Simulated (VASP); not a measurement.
Write the native input for VASP 6.6.1 that does the following.

```yaml
Task: single point
Functional: PBE
Potentials_or_basis: VASP PAW PBE potentials, release 64 (Si)
Cutoff: 520 eV
k_mesh: 10 × 10 × 10
Occupations: gaussian, width 0.05 eV
Spin: no spin polarisation
Dipole_correction: no
Further_INCAR_settings: ALGO = Normal; EDIFF = 1e-07; NBANDS = 11
```

The structure of Si lies in POSCAR:

```
Si
1.0
    0.0000000000      2.8708916256      2.4818858104
    2.8708916256      0.0000000000      2.4818858104
    2.8708916256      2.8708916256      0.0000000000
Si
2
Direct
    0.5000000000      0.5000000000      0.5000000000
    0.7500000000      0.7500000000      0.7500000000
```

This cell differs from its parent crystal: volume 20.456 Å^3 an atom, c/a of the conventional cell 0.8645.

These files were run (other wordings do the same):

INCAR

```
SYSTEM = Si
PREC = Accurate
ENCUT = 520
EDIFF = 1E-7
ISMEAR = 0
SIGMA = 0.05
LREAL = .False.
LASPH = .True.
NELM = 60
ALGO = Normal
ISIF = 2
LWAVE = .False.
LCHARG = .False.
GGA = PE
NBANDS = 11
```

KPOINTS

```
Automatic mesh
0
Gamma
  10 10 10
  0 0 0
```

Potentials or basis: VASP PAW PBE potentials, release 64 (Si).

The run is started by

```console
$ cat potpaw_PBE.64/Si/POTCAR > POTCAR
$ mpirun -np 1 vasp_std > vasp.out
```

It gave:

| Property | Result |
| --- | --- |
| Pressure | -0.9 GPa |
| Band gap on the k mesh | zero (band 4 reaches 6.22 eV, above the bottom of band 5 at 5.40 eV) |

It took 45 s on 1 thread of Intel(R) Xeon(R) Platinum 8259CL CPU @ 2.50GHz (Skylake/Cascade Lake), on a shared host, peak memory 0.17 GiB.
